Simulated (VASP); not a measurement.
# Tl4Zn in VASP: notebook

Runs on Tl4Zn. Level: PBEsol. Tasks: single point.

Program: VASP 6.6.1. These are calculated values, not measurements. Logs are shortened: lines on timing, memory, paths and dates and some standing lists are left out, and cuts for length are marked.

**1. The cell of the first run**

The cell holds a slab with vacuum, 5 atoms: a = 3.851 Å, b = 3.851 Å, c = 24.776 Å, α = 90.00°, β = 90.00°, γ = 90.00°.

**2. Single point, PBEsol**

INCAR reads:

```
PREC = Accurate
ENCUT = 520
EDIFF = 1E-6
ISMEAR = 0
SIGMA = 0.1
LREAL = False
LASPH = True
NELM = 100
ALGO = Normal
ISIF = 2
LWAVE = False
LCHARG = True
LDIPOL = True
IDIPOL = 3
DIPOL = 0.5 0.5 0.504
GGA = PS
LELF = True
LVHAR = True
LVACPOTAV = True
NBANDS = 40
```

KPOINTS reads:

```
Automatic mesh
0
Gamma
  8 8 1
```

POSCAR reads:

```
Tl4Zn
1.0
    3.8507104494      0.0000000000      0.0000000000
    0.0000000000      3.8507104494      0.0000000000
    0.0000000000      0.0000000000     24.7760656742
Tl Zn
4 1
Direct
    0.5000000000      0.5000000000      0.3430730331
    0.0000000000      0.0000000000      0.4207833222
    0.5000000000      0.5000000000      0.4980799331
    0.0000000000      0.0000000000      0.5703417946
    0.0000000000      0.0000000000      0.6870135918
```

Potentials or basis: VASP PAW PBE potentials, release 64 (Tl_d, Zn).

Run with:

```console
$ cat potpaw_PBE.64/Tl_d/POTCAR potpaw_PBE.64/Zn/POTCAR > POTCAR
$ mpirun -np 1 vasp_std > vasp.out
```

OUTCAR:

```text
PREC = Accurate
   ENCUT = 520
   EDIFF = 1E-6
   ISMEAR = 0
   LREAL = False
   LASPH = True
   NELM = 100
   ISIF = 2
   GGA = PS

 ion  position               nearest neighbor table
   1  0.500  0.500  0.343-   2 3.33   2 3.33   2 3.33   2 3.33   3 3.84
   2  0.000  0.000  0.421-   3 3.33   3 3.33   3 3.33   3 3.33   1 3.33   1 3.33   1 3.33   1 3.33
                             4 3.71
   3  0.500  0.500  0.498-   4 3.26   4 3.26   4 3.26   4 3.26   2 3.33   2 3.33   2 3.33   2 3.33
                             1 3.84
   4  0.000  0.000  0.570-   5 2.89   3 3.26   3 3.26   3 3.26   3 3.26   2 3.71
   5  0.000  0.000  0.687-   4 2.89

  LATTYP: Found a simple tetragonal cell.
 ALAT       =     3.8507104494
 C/A-ratio  =     6.4341544242

  Lattice vectors:

 A1 = (   3.8507104494,   0.0000000000,   0.0000000000)
 A2 = (   0.0000000000,   3.8507104494,   0.0000000000)
 A3 = (   0.0000000000,   0.0000000000,  24.7760656742)

Analysis of symmetry for initial positions (statically):
=====================================================================
 Subroutine PRICEL returns:
 Original cell was already a primitive cell.

 Routine SETGRP: Setting up the symmetry group for a
 simple tetragonal supercell.

 Subroutine GETGRP returns: Found  8 space group operations
 (whereof  8 operations were pure point group operations)
 out of a pool of 16 trial point group operations.

The static configuration has the point symmetry C_4v.

Analysis of symmetry for dynamics (positions and initial velocities):
=====================================================================
 Subroutine PRICEL returns:
 Original cell was already a primitive cell.

 Routine SETGRP: Setting up the symmetry group for a
 simple tetragonal supercell.

 Subroutine GETGRP returns: Found  8 space group operations
 (whereof  8 operations were pure point group operations)
 out of a pool of 16 trial point group operations.

The dynamic configuration has the point symmetry C_4v.

 Subroutine INISYM returns: Found  8 space group operations
 (whereof  8 operations are pure point group operations),
 and found     1 'primitive' translations

----------------------------------------------------------------------------------------

                                     Primitive cell

  volume of cell :     367.3788

  direct lattice vectors                    reciprocal lattice vectors
     3.850710449  0.000000000  0.000000000     0.259692338  0.000000000  0.000000000
     0.000000000  3.850710449  0.000000000     0.000000000  0.259692338  0.000000000
     0.000000000  0.000000000 24.776065674     0.000000000  0.000000000  0.040361533

  length of vectors
     3.850710449  3.850710449 24.776065674     0.259692338  0.259692338  0.040361533

  position of ions in fractional coordinates (direct lattice)
     0.500000000  0.500000000  0.343073033
     0.000000000  0.000000000  0.420783322
     0.500000000  0.500000000  0.498079933
     0.000000000  0.000000000  0.570341795
     0.000000000  0.000000000  0.687013592

  ion indices of the primitive-cell ions
   primitive index   ion index
                 1           1
                 2           2
                 3           3
                 4           4
                 5           5

----------------------------------------------------------------------------------------

 KPOINTS: Automatic mesh

Automatic generation of k-mesh.
 Grid dimensions read from file:
 generate k-points for:    8    8    1

 Generating k-lattice:

  Cartesian coordinates                     Fractional coordinates (reciprocal lattice)
     0.032461542  0.000000000  0.000000000     0.125000000  0.000000000  0.000000000
     0.000000000  0.032461542  0.000000000     0.000000000  0.125000000  0.000000000
     0.000000000  0.000000000  0.040361533     0.000000000  0.000000000  1.000000000

  Length of vectors
     0.032461542  0.032461542  0.040361533

  Shift w.r.t. Gamma in fractional coordinates (k-lattice)
     0.000000000  0.000000000  0.000000000

 Subroutine IBZKPT returns following result:
 ===========================================

 Found     15 irreducible k-points:

 Following reciprocal coordinates:
            Coordinates               Weight
  0.000000  0.000000  0.000000      1.000000
  0.125000  0.000000  0.000000      4.000000
  0.250000  0.000000  0.000000      4.000000
  0.375000  0.000000  0.000000      4.000000
  0.500000  0.000000  0.000000      2.000000
  0.125000  0.125000  0.000000      4.000000
  0.250000  0.125000  0.000000      8.000000
  0.375000  0.125000  0.000000      8.000000
  0.500000  0.125000  0.000000      4.000000
  0.250000  0.250000  0.000000      4.000000
  0.375000  0.250000  0.000000      8.000000
  0.500000  0.250000  0.000000      4.000000
  0.375000  0.375000  0.000000      4.000000
  0.500000  0.375000  0.000000      4.000000
  0.500000  0.500000  0.000000      1.000000
   k-points           NKPTS =     15   k-points in BZ     NKDIM =     15   number of bands    NBANDS=     40
   number of dos      NEDOS =    301   number of ions     NIONS =      5
   total plane-waves  NPLWV = 172800
   dimension x,y,z NGX =    30 NGY =   30 NGZ =  192
   dimension x,y,z NGXF=    60 NGYF=   60 NGZF=  384
   ions per type =               4   1
   NGX,Y,Z   is equivalent  to a cutoff of  12.95, 12.95, 12.88 a.u.
   NGXF,Y,Z  is equivalent  to a cutoff of  25.90, 25.90, 25.77 a.u.
 SYSTEM =  unknown system
   PREC   = accura    normal or accurate (medium, high low for compatibility)
   ISTART =      0    job   : 0-new  1-cont  2-samecut
   ICHARG =      2    charge: 1-file 2-atom 10-const
   ISPIN  =      1    spin polarized calculation?
   LNONCOLLINEAR =      F non collinear calculations
   LSORBIT =      F    spin-orbit coupling
   LASPH  =      T    aspherical Exc in radial PAW
   ENCUT  =  520.0 eV  38.22 Ry    6.18 a.u.   7.16  7.16 46.07*2*pi/ulx,y,z
   NELM   =    100;   NELMIN=  2; NELMDL= -5     # of ELM steps
   EDIFF  = 0.1E-05   stopping-criterion for ELM
   LREAL  =      F    real-space projection
   EDIFFG = 0.1E-04   stopping-criterion for IOM
   NSW    =      0    number of steps for IOM
   IBRION =     -1    ionic relax: 0-MD 1-quasi-New 2-CG
   NFREE  =      0    steps in history (QN), initial steepest desc. (CG)
   ISIF   =      2    stress and relaxation
   ISYM   =      2    0-nonsym 1-usesym 2-fastsym
   POTIM  = 0.5000    time-step for ionic-motion
   TEBEG  =    0.0;   TEEND  =   0.0 temperature during run
   PSTRESS=    0.0 pullay stress
   NELECT =      64.0000    total number of electrons
   NUPDOWN=      -1.0000    fix difference up-down
   EMIN   =  10.00;   EMAX   =-10.00  energy-range for DOS
   EFERMI =   0.00;   METHOD = LEGACY
   ISMEAR =     0;   SIGMA  =   0.10  broadening in eV -4-tet -1-fermi 0-gaus
   EFERMI_NEDOS =   21; number of points for ismear=-14 and -15
   IALGO  =     38    algorithm
   IMIX   =      4    mixing-type and parameters
     AMIX     =   0.40;   BMIX     =  1.00
     AMIX_MAG =   1.60;   BMIX_MAG =  1.00
  volume/ion in A,a.u.               =      73.48       495.84
  Fermi-wavevector in a.u.,A,eV,Ry     =   0.914317  1.727809 11.374138  0.835976
  Thomas-Fermi vector in A             =   2.038930
   LORBIT       =      0    0 simple, 1 ext, 2 COOP (PROOUT), +10 PAW based schemes
   GGA     = PS    functional components
   LHFCALC =     F    Hartree Fock is set to
   AEXX    =    0.0000 exact exchange contribution
   IVDW    =     0    specifies the selected vdW correction
   LEPSILON=     F    determine dielectric tensor
   LRPA    =     F    only Hartree local field effects (RPA)
 non-spin polarized calculation
 Gauss-broadening in eV      SIGMA  =   0.10
  energy-cutoff  :      520.00
  volume of cell :      367.38
 maximum number of plane-waves:      9956
 NGX is ok and might be reduce to    30
   NGX = 15   NGY = 15   NGZ = 93

 dipolmoment           0.000000      0.000000     -0.007086 electrons x Angstroem

 number of electron      63.9999972 magnetization

 dipolmoment           0.000000      0.000000      0.034331 electrons x Angstroem

 Free energy of the ion-electron system (eV)
  ---------------------------------------------------
  ext. energy  EPLUGINS =         0.00000000
  ---------------------------------------------------
  free energy    TOTEN  =       -10.10850986 eV

  energy without entropy =      -10.08851368  energy(sigma->0) =      -10.09851177

 E-fermi :  -0.3108     XC(G=0):  -4.6314

 val. band max:       -0.3137331412   @ k =   0.3750   0.3750   0.0000
 cond. band min:      -0.2913459574   @ k =   0.3750   0.2500   0.0000
 fundamental gap:      0.0223871838
 Fermi energy:        -0.3108409995

 k-point     1 :       0.0000    0.0000    0.0000
  band No.  band energies     occupation
      1     -12.0497      2.00000
      2     -12.0219      2.00000
      3     -11.8973      2.00000
      4     -11.8503      2.00000
      5     -11.8503      2.00000
      6     -11.8467      2.00000
[... 32 lines left out ...]
     39       3.7259      0.00000
     40       4.0553      0.00000

 k-point     2 :       0.1250    0.0000    0.0000
  band No.  band energies     occupation
      1     -12.0214      2.00000
      2     -11.9894      2.00000
      3     -11.9011      2.00000
      4     -11.8912      2.00000
      5     -11.8627      2.00000
      6     -11.8531      2.00000
[... 32 lines left out ...]
     39       3.6965      0.00000
     40       4.2801      0.00000

 k-point     3 :       0.2500    0.0000    0.0000
  band No.  band energies     occupation
      1     -11.9749      2.00000
      2     -11.9526      2.00000
      3     -11.9427      2.00000
      4     -11.9204      2.00000
      5     -11.8851      2.00000
      6     -11.8727      2.00000
[... 466 lines left out ...]
  band No.  band energies     occupation
      1     -12.0079      2.00000
      2     -12.0073      2.00000
      3     -11.9978      2.00000
      4     -11.9649      2.00000
      5     -11.8801      2.00000
      6     -11.8720      2.00000
[... 32 lines left out ...]
     39       2.7093      0.00000
     40       2.8480      0.00000

 k-point    15 :       0.5000    0.5000    0.0000
  band No.  band energies     occupation
      1     -12.0226      2.00000
      2     -12.0226      2.00000
      3     -11.9890      2.00000
      4     -11.9488      2.00000
      5     -11.8899      2.00000
      6     -11.8899      2.00000
[... 32 lines left out ...]
     39       2.4132      0.00000
     40       2.4132      0.00000

------------------------ aborting loop because EDIFF is reached ----------------------------------------

  FORCE on cell =-STRESS in cart. coord.  units (eV):
  Direction    XX          YY          ZZ          XY          YZ          ZX
  --------------------------------------------------------------------------------------
  -------------------------------------------------------------------------------------
  Total       -1.5779834     -1.5779834     -0.4383290      0.0000000      0.0000000      0.0000000
  in kB       -6.8817510     -6.8817510     -1.9115988      0.0000000      0.0000000      0.0000000
  external PRESSURE =      -5.2250336 kB  Pullay stress =       0.0000000 kB

 VOLUME and BASIS-vectors are now :
 -----------------------------------------------------------------------------
  energy-cutoff  :      520.00
  volume of cell :      367.38
      direct lattice vectors                 reciprocal lattice vectors
     3.850710449  0.000000000  0.000000000     0.259692338  0.000000000  0.000000000
     0.000000000  3.850710449  0.000000000     0.000000000  0.259692338  0.000000000
     0.000000000  0.000000000 24.776065674     0.000000000  0.000000000  0.040361533

 POSITION                                       TOTAL-FORCE (eV/Angst)
 -----------------------------------------------------------------------------------
      1.92536      1.92536      8.50000         0.000000     -0.000000      0.206170
      0.00000      0.00000     10.42536         0.000000      0.000000     -0.216062
      1.92536      1.92536     12.34046         0.000000     -0.000000      0.009497
      0.00000      0.00000     14.13083         0.000000      0.000000      0.002806
      0.00000      0.00000     17.02149         0.000000      0.000000     -0.002411
 -----------------------------------------------------------------------------------
    total drift:                                0.000000      0.000000     -0.002325

  FREE ENERGIE OF THE ION-ELECTRON SYSTEM (eV)
  ---------------------------------------------------
  free  energy   TOTEN  =       -10.1085098596 eV

  energy  without entropy=      -10.0885136817  energy(sigma->0) =      -10.09851177

 vacuum level on the upper side and lower side of the slab         3.668         3.250
```

Wall time 3.2 min (1 thread of Intel Xeon 6975P-C (Granite Rapids), shared host); peak memory 0.52 GiB.

What came out:

- Free energy: -10.1085 eV
- Largest force: 0.216 eV/Å
- Band gap on the k mesh: zero (bands 32 and 33 overlap by 1.83 eV)

Forces in eV/Å, atoms in the order of the input:
```
Tl   0.000  0.000  0.206
Tl   0.000  0.000 -0.216
Tl   0.000  0.000  0.009
Tl   0.000  0.000  0.003
Zn   0.000  0.000 -0.002
```

Caveat: the PAW data sets were made with another functional, which shifts forces and pressure a little; spin-orbit coupling is left out, which moves the levels of the heavy elements.

**3. Single point, PBEsol**

INCAR reads:

```
PREC     = Accurate       # precision mode
ENCUT    = 520            # plane-wave cutoff, eV
EDIFF    = 1E-7           # SCF threshold, eV
ISMEAR   = 0              # smearing method
SIGMA    = 0.1            # smearing width, eV
LREAL    = F              # projectors in reciprocal space
LASPH    = T              # aspherical terms in the spheres
NELM     = 60             # most SCF steps
ALGO     = Normal         # electronic algorithm
ISIF     = 2              # what is computed and relaxed
LWAVE    = F              # write WAVECAR
LCHARG   = F              # write CHGCAR
LDIPOL   = T            
IDIPOL   = 3            
DIPOL    = 0.5 0.5 0.490
GGA      = PS             # functional
NBANDS   = 40             # bands
```

KPOINTS is that of step 2.

POSCAR, as its differences from that of step 2:

```diff
@@ -12,2 +12,2 @@
     0.0000000000      0.0000000000      0.5703417946
-    0.0000000000      0.0000000000      0.6870135918
+    0.5000000000      0.5000000000      0.6187444469
```

Potentials or basis: VASP PAW PBE potentials, release 64 (Tl_d, Zn).

Run with:

```console
$ cat potpaw_PBE.64/Tl_d/POTCAR potpaw_PBE.64/Zn/POTCAR > POTCAR
$ mpirun -np 1 vasp_std > vasp.out
```

OUTCAR:

```text
PREC = Accurate
   ENCUT = 520
   EDIFF = 1E-7
   ISMEAR = 0
   LREAL = F
   LASPH = T
   NELM = 60
   ISIF = 2
   GGA = PS

 ion  position               nearest neighbor table
   1  0.500  0.500  0.343-   2 3.33   2 3.33   2 3.33   2 3.33   3 3.84
   2  0.000  0.000  0.421-   3 3.33   3 3.33   3 3.33   3 3.33   1 3.33   1 3.33   1 3.33   1 3.33
                             4 3.71
   3  0.500  0.500  0.498-   5 2.99   4 3.26   4 3.26   4 3.26   4 3.26   2 3.33   2 3.33   2 3.33
                             2 3.33   1 3.84
   4  0.000  0.000  0.570-   5 2.98   5 2.98   5 2.98   5 2.98   3 3.26   3 3.26   3 3.26   3 3.26
                             2 3.71
[... 847 lines left out ...]
  Total       -0.3393283     -0.3393283      0.3740345      0.0000000      0.0000000      0.0000000
  in kB       -1.4798461     -1.4798461      1.6312038      0.0000000      0.0000000      0.0000000
  external PRESSURE =      -0.4428295 kB  Pullay stress =       0.0000000 kB

 VOLUME and BASIS-vectors are now :
 -----------------------------------------------------------------------------
  energy-cutoff  :      520.00
  volume of cell :      367.38
      direct lattice vectors                 reciprocal lattice vectors
     3.850710449  0.000000000  0.000000000     0.259692338  0.000000000  0.000000000
     0.000000000  3.850710449  0.000000000     0.000000000  0.259692338  0.000000000
     0.000000000  0.000000000 24.776065674     0.000000000  0.000000000  0.040361533

 POSITION                                       TOTAL-FORCE (eV/Angst)
 -----------------------------------------------------------------------------------
      1.92536      1.92536      8.50000        -0.000000     -0.000000      0.232096
      0.00000      0.00000     10.42536        -0.000000     -0.000000     -0.184177
      1.92536      1.92536     12.34046         0.000000      0.000000     -0.589226
      0.00000      0.00000     14.13083        -0.000000     -0.000000      0.542283
      1.92536      1.92536     15.33005        -0.000000     -0.000000     -0.000977
 -----------------------------------------------------------------------------------
    total drift:                                0.000000      0.000000     -0.001998

  FREE ENERGIE OF THE ION-ELECTRON SYSTEM (eV)
  ---------------------------------------------------
  free  energy   TOTEN  =       -10.6685192954 eV

  energy  without entropy=      -10.6601569263  energy(sigma->0) =      -10.66433811

 vacuum level on the upper side and lower side of the slab         3.719         3.172
```

OSZICAR:

```text
N       E                     dE             d eps       ncg     rms          rms(c)
DAV:   1     0.397182026507E+03    0.39718E+03   -0.29528E+04  1240   0.136E+03
DAV:   2     0.778138445776E+01   -0.38940E+03   -0.37657E+03  1320   0.313E+02
DAV:   3    -0.108153973369E+02   -0.18597E+02   -0.18380E+02  1392   0.692E+01
DAV:   4    -0.111348757005E+02   -0.31948E+00   -0.31935E+00  1416   0.785E+00
[... 19 lines left out ...]
DAV:  24    -0.106685183842E+02   -0.11902E-05   -0.37198E-08   896   0.489E-04    0.870E-05
DAV:  25    -0.106685190173E+02   -0.63303E-06   -0.17899E-08   856   0.635E-04    0.439E-05
DAV:  26    -0.106685191607E+02   -0.14340E-06   -0.17213E-09   880   0.282E-04    0.534E-05
DAV:  27    -0.106685192684E+02   -0.10769E-06   -0.17997E-09   816   0.245E-04    0.344E-05
DAV:  28    -0.106685192954E+02   -0.27075E-07   -0.29800E-10   808   0.148E-04
   1 F= -.10668519E+02 E0= -.10664338E+02  d E =-.836237E-02
```

stdout:

```text
POSCAR found type information on POSCAR TlZn
 POSCAR found :  2 types and       5 ions
 scaLAPACK will be used
 -----------------------------------------------------------------------------
|                                                                             |
|                                                                             |
|     You enforced a specific xc type in the INCAR file but a different       |
|     I HOPE YOU KNOW WHAT YOU ARE DOING!                                     |
|                                                                             |
 -----------------------------------------------------------------------------

 LDA part: xc-table for (Slater+PW92), standard interpolation
 POSCAR, INCAR and KPOINTS ok, starting setup
 FFT: planning ... GRIDC
 FFT: planning ... GRID_SOFT
 FFT: planning ... GRID
 WAVECAR not read
 entering main loop
```

It took 3.4 min on 1 thread of Intel Xeon 6975P-C (Granite Rapids), shared host; peak memory 0.52 GiB.

What came out:

- Free energy: -10.6685 eV
- Largest force: 0.589 eV/Å
- Band gap on the k mesh: zero (bands 32 and 33 overlap by 2.60 eV)

Forces on the atoms (eV/Å):
```
Tl   0.000  0.000  0.232
Tl   0.000  0.000 -0.184
Tl   0.000  0.000 -0.589
Tl   0.000  0.000  0.542
Zn   0.000  0.000 -0.001
```

Caveat: the PAW data sets were made with another functional, which shifts forces and pressure a little; spin-orbit coupling is left out, which moves the levels of the heavy elements.
